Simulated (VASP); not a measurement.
# Ta2Ni (I4/mcm) in VASP: notebook

The runs below take Ta2Ni through single point, with PBEsol+U.

Everything below comes from runs of VASP 6.6.1. Logs are shortened: lines on timing, memory, paths and dates and some standing lists are left out, and cuts for length are marked.

## 1. The cell of the first run

The structure is tetragonal, space group I4/mcm (No. 140). The conventional cell has a = 6.216 Å, b = 6.216 Å, c = 4.872 Å, α = 90.00°, β = 90.00°, γ = 90.00°. Within 3.5 Å of Ta (site symmetry m2m) lie 4 Ni at 2.64 Å and 11 Ta at 2.78 to 3.31 Å. Within 3.2 Å of Ni (site symmetry 422) lie 2 Ni at 2.44 Å and 8 Ta at 2.64 Å.

## 2. Single point, PBEsol+U, collinear spin, ferromagnetic start

The input, INCAR:

```
SYSTEM = Ta2Ni
PREC = Accurate ; ENCUT = 520
EDIFF = 1E-6 ; ISMEAR = -1
SIGMA = 0.1 ; LREAL = .FALSE.
LASPH = .TRUE. ; NELM = 150
ALGO = Normal ; ISIF = 2
LWAVE = .FALSE. ; LCHARG = .FALSE.
ISPIN = 2 ; MAGMOM = 0 0 0 0 2 2
LORBIT = 11 ; LMAXMIX = 4
LDAU = .TRUE. ; LDAUTYPE = 2
LDAUL = -1 2 ; LDAUU = 0 5
LDAUJ = 0 0 ; LDAUPRINT = 1
GGA = PS ; NBANDS = 45
```

The input, KPOINTS:

```
Automatic mesh
0
G
  6 6 6
  0 0 0
```

The input, POSCAR:

```
Ta2Ni
1.0
   -3.1080000000      3.1080000000      2.4360000000
    3.1080000000     -3.1080000000      2.4360000000
    3.1080000000      3.1080000000     -2.4360000000
Ta Ni
4 2
Direct
    0.1580000000      0.6580000000      0.8160000000
    0.6580000000      0.8420000000      0.5000000000
    0.8420000000      0.3420000000      0.1840000000
    0.3420000000      0.1580000000      0.5000000000
    0.7500000000      0.7500000000      0.0000000000
    0.2500000000      0.2500000000      0.0000000000
```

Potentials or basis: VASP PAW PBE potentials, release 64 (Ta_pv, Ni).

On the command line:

```sh
> cat potpaw_PBE.64/Ta_pv/POTCAR potpaw_PBE.64/Ni/POTCAR > POTCAR
> mpirun -np 1 vasp_std > vasp.out
```

OUTCAR:

```text
SYSTEM = Ta2Ni
   PREC = Accurate
   ENCUT = 520
   EDIFF = 1E-6
   ISMEAR = -1
   LREAL = .FALSE.
   LASPH = .TRUE.
   NELM = 150
   ISIF = 2
   ISPIN = 2
   LORBIT = 11
   GGA = PS

 ion  position               nearest neighbor table
   1  0.158  0.658  0.816-   5 2.64   6 2.64   5 2.64   6 2.64   3 2.78   3 2.92   3 2.92   2 3.13
                             4 3.13   4 3.13   2 3.13   4 3.31   2 3.31   2 3.31   4 3.31
   2  0.658  0.842  0.500-   6 2.64   5 2.64   5 2.64   6 2.64   4 2.78   4 2.92   4 2.92   1 3.13
                             3 3.13   1 3.13   3 3.13   1 3.31   3 3.31   1 3.31   3 3.31
   3  0.842  0.342  0.184-   5 2.64   6 2.64   5 2.64   6 2.64   1 2.78   1 2.92   1 2.92   4 3.13
                             2 3.13   2 3.13   4 3.13   2 3.31   4 3.31   4 3.31   2 3.31
   4  0.342  0.158  0.500-   5 2.64   6 2.64   6 2.64   5 2.64   2 2.78   2 2.92   2 2.92   1 3.13
                             3 3.13   1 3.13   3 3.13   1 3.31   3 3.31   3 3.31   1 3.31
   5  0.750  0.750  0.000-   6 2.44   6 2.44   1 2.64   2 2.64   3 2.64   4 2.64   2 2.64   4 2.64
                             1 2.64   3 2.64
   6  0.250  0.250  0.000-   5 2.44   5 2.44   1 2.64   3 2.64   4 2.64   3 2.64   4 2.64   1 2.64
                             2 2.64   2 2.64

  LATTYP: Found a body centered tetragonal cell.
 ALAT       =     6.2160000000
 C/A-ratio  =     0.7837837838

  Lattice vectors:

 A1 = (  -3.1080000000,   3.1080000000,   2.4360000000)
 A2 = (   3.1080000000,  -3.1080000000,   2.4360000000)
 A3 = (   3.1080000000,   3.1080000000,  -2.4360000000)

Analysis of symmetry for initial positions (statically):
=====================================================================
 Subroutine PRICEL returns:
 Original cell was already a primitive cell.

 Routine SETGRP: Setting up the symmetry group for a
 body centered tetragonal supercell.

 Subroutine GETGRP returns: Found 16 space group operations
 (whereof  8 operations were pure point group operations)
 out of a pool of 16 trial point group operations.

The static configuration has the point symmetry C_4h.
 The point group associated with its full space group is D_4h.

Analysis of symmetry for dynamics (positions and initial velocities):
=====================================================================
 Subroutine PRICEL returns:
 Original cell was already a primitive cell.

 Routine SETGRP: Setting up the symmetry group for a
 body centered tetragonal supercell.

 Subroutine GETGRP returns: Found 16 space group operations
 (whereof  8 operations were pure point group operations)
 out of a pool of 16 trial point group operations.

The dynamic configuration has the point symmetry C_4h.
 The point group associated with its full space group is D_4h.

Analysis of structural, dynamic, and magnetic symmetry:
=====================================================================
 Subroutine PRICEL returns:
 Original cell was already a primitive cell.

 Routine SETGRP: Setting up the symmetry group for a
 body centered tetragonal supercell.

 Subroutine GETGRP returns: Found 16 space group operations
 (whereof  8 operations were pure point group operations)
 out of a pool of 16 trial point group operations.

The overall configuration has the point symmetry C_4h.
 The point group associated with its full space group is D_4h.

 Subroutine INISYM returns: Found 16 space group operations
 (whereof  8 operations are pure point group operations),
 and found     1 'primitive' translations

----------------------------------------------------------------------------------------

                                     Primitive cell

  volume of cell :      94.1238

  direct lattice vectors                    reciprocal lattice vectors
    -3.108000000  3.108000000  2.436000000     0.000000000  0.160875161  0.205254516
[... 165 lines left out ...]
  o =  0.8748  v =  0.0000  0.0000  0.0000  0.0000  0.0000  0.0000  0.0000 -0.0000  0.0000 -1.0000      0.0000  0.0000  0.0000  0.0000  0.0000  0.0000  0.0000  0.0000  0.0000  0.0000
  o =  0.8865  v =  0.0000 -0.9881 -0.0000 -0.1541  0.0000  0.0000  0.0000  0.0000  0.0000  0.0000      0.0000  0.0000  0.0000  0.0000  0.0000  0.0000  0.0000  0.0000  0.0000  0.0000
  o =  0.8865  v =  0.0000 -0.1541 -0.0000  0.9881 -0.0000  0.0000  0.0000  0.0000  0.0000  0.0000      0.0000  0.0000  0.0000  0.0000  0.0000  0.0000  0.0000  0.0000  0.0000  0.0000
  o =  0.8866  v =  0.0000  0.0000  0.0000  0.0000  0.0000  0.0000  0.6097  0.0000  0.7927  0.0000      0.0000  0.0000  0.0000  0.0000  0.0000  0.0000  0.0000  0.0000  0.0000  0.0000
  o =  0.8866  v =  0.0000  0.0000  0.0000  0.0000  0.0000  0.0000 -0.7927 -0.0000  0.6097 -0.0000      0.0000  0.0000  0.0000  0.0000  0.0000  0.0000  0.0000  0.0000  0.0000  0.0000

atom =   6  type =  2  l = 2

 onsite density matrix

spin component  1

  0.8465  0.0000 -0.0000  0.0000 -0.0000
  0.0000  0.8865 -0.0000  0.0000 -0.0000
 -0.0000 -0.0000  0.8025  0.0000  0.0000
  0.0000  0.0000  0.0000  0.8865  0.0000
 -0.0000 -0.0000  0.0000  0.0000  0.8747

spin component  2

  0.8466  0.0000 -0.0000  0.0000 -0.0000
  0.0000  0.8866 -0.0000  0.0000 -0.0000
 -0.0000 -0.0000  0.8034  0.0000  0.0000
  0.0000  0.0000  0.0000  0.8866  0.0000
 -0.0000 -0.0000  0.0000  0.0000  0.8748

 occupancies and eigenvectors

  o =  0.8025  v =  0.0000  0.0000  1.0000  0.0000 -0.0000  0.0000  0.0000  0.0000  0.0000  0.0000      0.0000  0.0000  0.0000  0.0000  0.0000  0.0000  0.0000  0.0000  0.0000  0.0000
  o =  0.8034  v =  0.0000  0.0000  0.0000  0.0000  0.0000  0.0000  0.0000  1.0000  0.0000 -0.0000      0.0000  0.0000  0.0000  0.0000  0.0000  0.0000  0.0000  0.0000  0.0000  0.0000
  o =  0.8465  v =  1.0000  0.0000  0.0000  0.0000  0.0000  0.0000  0.0000  0.0000  0.0000  0.0000      0.0000  0.0000  0.0000  0.0000  0.0000  0.0000  0.0000  0.0000  0.0000  0.0000
  o =  0.8466  v =  0.0000  0.0000  0.0000  0.0000  0.0000  1.0000  0.0000  0.0000  0.0000  0.0000      0.0000  0.0000  0.0000  0.0000  0.0000  0.0000  0.0000  0.0000  0.0000  0.0000
  o =  0.8747  v =  0.0000  0.0000  0.0000 -0.0000  1.0000  0.0000  0.0000  0.0000  0.0000  0.0000      0.0000  0.0000  0.0000  0.0000  0.0000  0.0000  0.0000  0.0000  0.0000  0.0000
  o =  0.8748  v =  0.0000  0.0000  0.0000  0.0000  0.0000  0.0000  0.0000  0.0000 -0.0000  1.0000      0.0000  0.0000  0.0000  0.0000  0.0000  0.0000  0.0000  0.0000  0.0000  0.0000
  o =  0.8865  v =  0.0000 -0.9896  0.0000 -0.1439 -0.0000  0.0000  0.0000  0.0000  0.0000  0.0000      0.0000  0.0000  0.0000  0.0000  0.0000  0.0000  0.0000  0.0000  0.0000  0.0000
  o =  0.8865  v =  0.0000  0.1439 -0.0000 -0.9896 -0.0000  0.0000  0.0000  0.0000  0.0000  0.0000      0.0000  0.0000  0.0000  0.0000  0.0000  0.0000  0.0000  0.0000  0.0000  0.0000
  o =  0.8866  v =  0.0000  0.0000  0.0000  0.0000  0.0000  0.0000 -0.9916  0.0000 -0.1290 -0.0000      0.0000  0.0000  0.0000  0.0000  0.0000  0.0000  0.0000  0.0000  0.0000  0.0000
  o =  0.8866  v =  0.0000  0.0000  0.0000  0.0000  0.0000  0.0000  0.1290 -0.0000 -0.9916 -0.0000      0.0000  0.0000  0.0000  0.0000  0.0000  0.0000  0.0000  0.0000  0.0000  0.0000

 number of electron      64.0000001 magnetization      -0.0018430

 Free energy of the ion-electron system (eV)
  ---------------------------------------------------
  ext. energy  EPLUGINS =         0.00000000
  ---------------------------------------------------
  free energy    TOTEN  =       -57.50053561 eV

  energy without entropy =      -57.30152810  energy(sigma->0) =      -57.40103185

 E-fermi :   6.3905     XC(G=0): -12.8670

 val. band max:        6.3876365111   @ k =   0.0000   0.0000   0.0000
 cond. band min:       6.3926599056   @ k =   0.0000   0.0000   0.0000
 fundamental gap:      0.0050233945
 Fermi energy:         6.3905347148

 spin component 1

 k-point     1 :       0.0000    0.0000    0.0000
  band No.  band energies     occupation
      1     -28.0962      1.00000
      2     -28.0834      1.00000
      3     -27.9480      1.00000
      4     -27.9480      1.00000
      5     -27.8851      1.00000
      6     -27.8851      1.00000
[... 2249 lines left out ...]
     43      10.7306      0.00000
     44      11.0506      0.00000

 [... further k-points ...]

 [bands above 44 left out]

------------------------ aborting loop because EDIFF is reached ----------------------------------------

  FORCE on cell =-STRESS in cart. coord.  units (eV):
  Direction    XX          YY          ZZ          XY          YZ          ZX
  --------------------------------------------------------------------------------------
  -------------------------------------------------------------------------------------
  Total       -5.9020655     -5.9020655     -6.3950159      0.0000000     -0.0000000      0.0000000
  in kB     -100.4651203   -100.4651203   -108.8561371      0.0000000     -0.0000000      0.0000000
  external PRESSURE =    -103.2621259 kB  Pullay stress =       0.0000000 kB

 VOLUME and BASIS-vectors are now :
 -----------------------------------------------------------------------------
  energy-cutoff  :      520.00
  volume of cell :       94.12
      direct lattice vectors                 reciprocal lattice vectors
    -3.108000000  3.108000000  2.436000000     0.000000000  0.160875161  0.205254516
     3.108000000 -3.108000000  2.436000000     0.160875161  0.000000000  0.205254516
     3.108000000  3.108000000 -2.436000000     0.160875161  0.160875161  0.000000000

 POSITION                                       TOTAL-FORCE (eV/Angst)
 -----------------------------------------------------------------------------------
      4.09013      0.98213      0.00000         0.155437      0.155437      0.000000
      2.12587      0.98213      2.43600        -0.155437      0.155437     -0.000000
     -0.98213      2.12587      2.43600        -0.155437     -0.155437     -0.000000
      0.98213      2.12587      0.00000         0.155437     -0.155437     -0.000000
      0.00000      0.00000      3.65400        -0.000000      0.000000      0.000000
      0.00000      0.00000      1.21800        -0.000000      0.000000      0.000000
 -----------------------------------------------------------------------------------
    total drift:                               -0.000000     -0.000000      0.000000

  FREE ENERGIE OF THE ION-ELECTRON SYSTEM (eV)
  ---------------------------------------------------
  free  energy   TOTEN  =       -57.5005356055 eV

  energy  without entropy=      -57.3015281020  energy(sigma->0) =      -57.40103185

 total charge

# of ion       s       p       d       tot
------------------------------------------
    1        0.362   6.176   2.255   8.793
    2        0.362   6.176   2.255   8.793
    3        0.362   6.176   2.255   8.793
    4        0.362   6.176   2.255   8.793
    5        0.585   0.614   8.562   9.761
    6        0.585   0.614   8.562   9.761
--------------------------------------------------
tot          2.617  25.931  26.144  54.692

 magnetization (x)

# of ion       s       p       d       tot
------------------------------------------
    1        0.000   0.000   0.000   0.000
    2        0.000   0.000   0.000   0.000
    3        0.000   0.000   0.000   0.000
    4        0.000   0.000   0.000   0.000
    5       -0.000   0.000  -0.001  -0.001
    6       -0.000   0.000  -0.001  -0.001
--------------------------------------------------
tot          0.000   0.000  -0.002  -0.002
```

It took 3.1 min on 1 thread of AMD EPYC 9R45 (Zen 5), shared host; peak memory 0.37 GiB.

Results:

| Item | Value |
| --- | --- |
| Free energy | -57.5005 eV |
| Pressure | -10.3 GPa |
| Largest force | 0.220 eV/Å |
| Band gap on the k mesh | zero (filled and empty bands overlap) |
| Net moment | 0.00 μB per cell |
| Valence electrons inside the program's atomic spheres | Ta 8.79; Ni 9.76 |

Forces on the atoms (eV/Å):
```
Ta   0.155  0.155  0.000
Ta  -0.155  0.155  0.000
Ta  -0.155 -0.155  0.000
Ta   0.155 -0.155  0.000
Ni   0.000  0.000  0.000
Ni   0.000  0.000  0.000
```

Eigenvalues of the final occupation matrices:
```tsv
site	spin	trace	eigenvalues
site 5 d	1	4.30	0.80 0.85 0.87 0.89 0.89
site 5 d	2	4.30	0.80 0.85 0.87 0.89 0.89
site 6 d	1	4.30	0.80 0.85 0.87 0.89 0.89
site 6 d	2	4.30	0.80 0.85 0.87 0.89 0.89
```

Caveat: the PAW data sets were made with another functional, which shifts forces and pressure a little; spin-orbit coupling is left out, which moves the levels of the heavy elements; the U is typed as a test and isn't derived for this compound. The state reached can hang on the start; a lower one may exist.

## 3. Single point, PBEsol+U, collinear spin, antiferromagnetic start

The input, INCAR:

```
SYSTEM = Ta2Ni
PREC = Accurate ; ENCUT = 520
EDIFF = 1E-7 ; ISMEAR = -1
SIGMA = 0.1 ; LREAL = .False.
LASPH = .True. ; NELM = 150
ALGO = Normal ; ISIF = 2
LWAVE = .False. ; LCHARG = .False.
ISPIN = 2 ; MAGMOM = 0 0 0 0 2 -2
LORBIT = 11 ; LMAXMIX = 4
LDAU = .True. ; LDAUTYPE = 2
LDAUL = -1 2 ; LDAUU = 0 5
LDAUJ = 0 0 ; LDAUPRINT = 1
GGA = PS ; NBANDS = 45
```

The input, KPOINTS:

```
Automatic mesh
0
Gamma
  6 6 6
  0 0 0
```

POSCAR is that of step 2.

Potentials or basis: VASP PAW PBE potentials, release 64 (Ta_pv, Ni).

On the command line:

```sh
> cat potpaw_PBE.64/Ta_pv/POTCAR potpaw_PBE.64/Ni/POTCAR > POTCAR
> mpirun -np 1 vasp_std > vasp.out
```

OUTCAR:

```text
SYSTEM = Ta2Ni
   PREC = Accurate
   ENCUT = 520
   EDIFF = 1E-7
   ISMEAR = -1
   LREAL = .False.
   LASPH = .True.
   NELM = 150
   ISIF = 2
   ISPIN = 2
   LORBIT = 11
   GGA = PS

 ion  position               nearest neighbor table
   1  0.158  0.658  0.816-   5 2.64   6 2.64   5 2.64   6 2.64   3 2.78   3 2.92   3 2.92   2 3.13
                             4 3.13   4 3.13   2 3.13   4 3.31   2 3.31   2 3.31   4 3.31
   2  0.658  0.842  0.500-   6 2.64   5 2.64   5 2.64   6 2.64   4 2.78   4 2.92   4 2.92   1 3.13
                             3 3.13   1 3.13   3 3.13   1 3.31   3 3.31   1 3.31   3 3.31
   3  0.842  0.342  0.184-   5 2.64   6 2.64   5 2.64   6 2.64   1 2.78   1 2.92   1 2.92   4 3.13
                             2 3.13   2 3.13   4 3.13   2 3.31   4 3.31   4 3.31   2 3.31
   4  0.342  0.158  0.500-   5 2.64   6 2.64   6 2.64   5 2.64   2 2.78   2 2.92   2 2.92   1 3.13
                             3 3.13   1 3.13   3 3.13   1 3.31   3 3.31   3 3.31   1 3.31
   5  0.750  0.750  0.000-   6 2.44   6 2.44   1 2.64   2 2.64   3 2.64   4 2.64   2 2.64   4 2.64
                             1 2.64   3 2.64
[... 2582 lines left out ...]
      0.00000      0.00000      3.65400         0.000000     -0.000000     -0.000000
      0.00000      0.00000      1.21800         0.000000     -0.000000     -0.000000
 -----------------------------------------------------------------------------------
    total drift:                               -0.000000     -0.000000      0.000000

  FREE ENERGIE OF THE ION-ELECTRON SYSTEM (eV)
  ---------------------------------------------------
  free  energy   TOTEN  =       -57.5005362034 eV

  energy  without entropy=      -57.3015317991  energy(sigma->0) =      -57.40103400

 total charge

# of ion       s       p       d       tot
------------------------------------------
    1        0.362   6.176   2.255   8.793
    2        0.362   6.176   2.255   8.793
    3        0.362   6.176   2.255   8.793
    4        0.362   6.176   2.255   8.793
    5        0.585   0.614   8.562   9.761
    6        0.585   0.614   8.562   9.761
--------------------------------------------------
tot          2.617  25.931  26.144  54.692

 magnetization (x)

# of ion       s       p       d       tot
------------------------------------------
    1        0.000   0.000   0.000   0.000
    2        0.000   0.000   0.000   0.000
    3        0.000   0.000   0.000   0.000
    4        0.000   0.000   0.000   0.000
    5        0.000  -0.000  -0.000  -0.000
    6       -0.000   0.000   0.000   0.000
--------------------------------------------------
tot          0.000   0.000   0.000   0.000
```

OSZICAR:

```text
N       E                     dE             d eps       ncg     rms          rms(c)
DAV:   1     0.614572802898E+03    0.61457E+03   -0.32064E+04  5400   0.166E+03
DAV:   2    -0.132947857324E+02   -0.62787E+03   -0.60375E+03  5426   0.454E+02
DAV:   3    -0.591654860539E+02   -0.45871E+02   -0.42194E+02  6254   0.126E+02
DAV:   4    -0.610581675192E+02   -0.18927E+01   -0.18440E+01  6493   0.228E+01
DAV:   5    -0.611128129660E+02   -0.54645E-01   -0.54464E-01  7182   0.395E+00    0.328E+01
DAV:   6    -0.655300318984E+02   -0.44172E+01   -0.47771E+01  5880   0.989E+01    0.279E+01
DAV:   7    -0.577516785890E+02    0.77784E+01   -0.22235E+01  6760   0.587E+01    0.110E+01
DAV:   8    -0.577153390864E+02    0.36340E-01   -0.37702E+00  7851   0.143E+01    0.550E+00
DAV:   9    -0.575083184268E+02    0.20702E+00   -0.97348E-01  6740   0.140E+01    0.217E+00
DAV:  10    -0.575131984516E+02   -0.48800E-02   -0.12844E-01  7399   0.343E+00    0.125E+00
DAV:  11    -0.575041458447E+02    0.90526E-02   -0.96438E-03  6847   0.125E+00    0.756E-01
DAV:  12    -0.575009865189E+02    0.31593E-02   -0.60788E-03  7904   0.639E-01    0.297E-01
DAV:  13    -0.575005270798E+02    0.45944E-03   -0.11800E-03  8020   0.416E-01    0.756E-02
DAV:  14    -0.575005266592E+02    0.42063E-06   -0.26472E-04  7949   0.129E-01    0.220E-02
DAV:  15    -0.575005339041E+02   -0.72449E-05   -0.21054E-05  7519   0.464E-02    0.150E-02
DAV:  16    -0.575005356010E+02   -0.16969E-05   -0.63777E-06  7935   0.402E-02    0.608E-03
DAV:  17    -0.575005361157E+02   -0.51469E-06   -0.23262E-06  7389   0.139E-02    0.175E-03
DAV:  18    -0.575005362034E+02   -0.87677E-07   -0.20983E-07  4397   0.428E-03
   1 F= -.57500536E+02 E0= -.57401034E+02  d E =-.199004E+00  mag=    -0.0000
```

It took 3.3 min on 1 thread of AMD EPYC 9R45 (Zen 5), shared host; peak memory 0.37 GiB.

What came out:

```yaml
Free_energy: -57.5005 eV
Pressure: -10.3 GPa
Largest_force: 0.220 eV/Å
Band_gap_on_the_k_mesh: zero (filled and empty bands overlap)
Net_moment: 0.00 μB per cell
Valence_electrons_inside_the_program's_atomic_spheres: Ta 8.79; Ni 9.76
```

Forces in eV/Å, atoms in the order of the input:
```
Ta   0.155  0.155  0.000
Ta  -0.155  0.155  0.000
Ta  -0.155 -0.155  0.000
Ta   0.155 -0.155  0.000
Ni   0.000  0.000  0.000
Ni   0.000  0.000  0.000
```

Levels at points of the mesh, in eV from the Fermi level:
Spin up:
```
           k point  band 29  band 30  band 31  band 32  band 33  band 34  band 35  band 36
(0.00, 0.00, 0.00)    -0.96    -0.88    -0.39    -0.39     0.00     0.61     0.85     1.43
(0.50, 0.00, 0.00)    -0.90    -0.90    -0.03    -0.03     0.12     0.12     0.60     0.60
(0.50, 0.50, 0.00)    -1.33    -1.02    -0.25    -0.05     0.05     0.24     1.28     1.46
(0.50, 0.50, 0.50)    -1.22    -1.22    -0.38     0.02     0.67     0.82     0.82     1.54
```
Spin down:
```
           k point  band 28  band 29  band 30  band 31  band 32  band 33  band 34  band 35  band 36  band 37
(0.00, 0.00, 0.00)    -0.96    -0.96    -0.88    -0.39    -0.39     0.00     0.61     0.85     1.43     1.52
(0.50, 0.00, 0.00)    -1.47    -0.90    -0.90    -0.03    -0.03     0.12     0.12     0.60     0.60     2.19
(0.50, 0.50, 0.00)    -1.45    -1.33    -1.02    -0.25    -0.05     0.05     0.24     1.28     1.46     1.87
(0.50, 0.50, 0.50)    -1.68    -1.22    -1.22    -0.38     0.02     0.67     0.82     0.82     1.54     2.17
```

Eigenvalues of the final occupation matrices:
```
    site  spin  trace               eigenvalues
site 5 d     1   4.30  0.80 0.85 0.87 0.89 0.89
site 5 d     2   4.30  0.80 0.85 0.87 0.89 0.89
site 6 d     1   4.30  0.80 0.85 0.87 0.89 0.89
site 6 d     2   4.30  0.80 0.85 0.87 0.89 0.89
```

Caveat: the PAW data sets were made with another functional, which shifts forces and pressure a little; spin-orbit coupling is left out, which moves the levels of the heavy elements; the U is typed as a test and isn't derived for this compound. The state reached can hang on the start; a lower one may exist.
